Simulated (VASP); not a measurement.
## ErZn: equation of state with PBE

ErZn:

```
CELL_PARAMETERS angstrom
3.50790 0.00000 0.00000
0.00000 3.50790 0.00000
0.00000 0.00000 3.50790
ATOMIC_POSITIONS crystal
Er 0.00000 0.00000 0.00000
Zn 0.50000 0.50000 0.50000
```

The cell comes from a database or a generator and needn't be the stable form of this composition.

```json
{
  "Program": "VASP 6.6.1",
  "Task": "equation of state",
  "Functional": "PBE",
  "Potentials or basis": "VASP PAW PBE potentials, release 64 (Er, Zn)",
  "Cutoff": "520 eV",
  "k mesh": "8 × 8 × 8",
  "Occupations": "fermi-dirac, width 0.05 eV",
  "Spin": "collinear spin, ferromagnetic start",
  "Starting moments": "[3.0, 0.0] μB",
  "Further INCAR settings": "ALGO = Normal; EDIFF = 1e-07; NBANDS = 28"
}
```

The equilibrium volume is 23.05 Å³/atom (rough: see the caveat) and the bulk modulus is 46 GPa (rough).

Energy against volume, from the lowest point:
| volume (Å³/atom) | energy (meV/atom) |
| --- | --- |
| 20.288 | 60.14 |
| 20.720 | 41.01 |
| 21.151 | 26.05 |
| 21.583 | 14.86 |
| 22.015 | 7.01 |
| 22.446 | 2.16 |
| 22.878 | 0.00 |

All runs of the series together: 7.7 min on 1 thread of Intel(R) Xeon(R) 6975P-C (Granite Rapids), with other jobs on the host.

Caveat: the magnetic or orbital state may not be the lowest; the minimum lies near or beyond the end of the volumes run; without U or exact exchange the f levels are misplaced, which can shift volumes. The state reached can hang on the start; a lower one may exist.
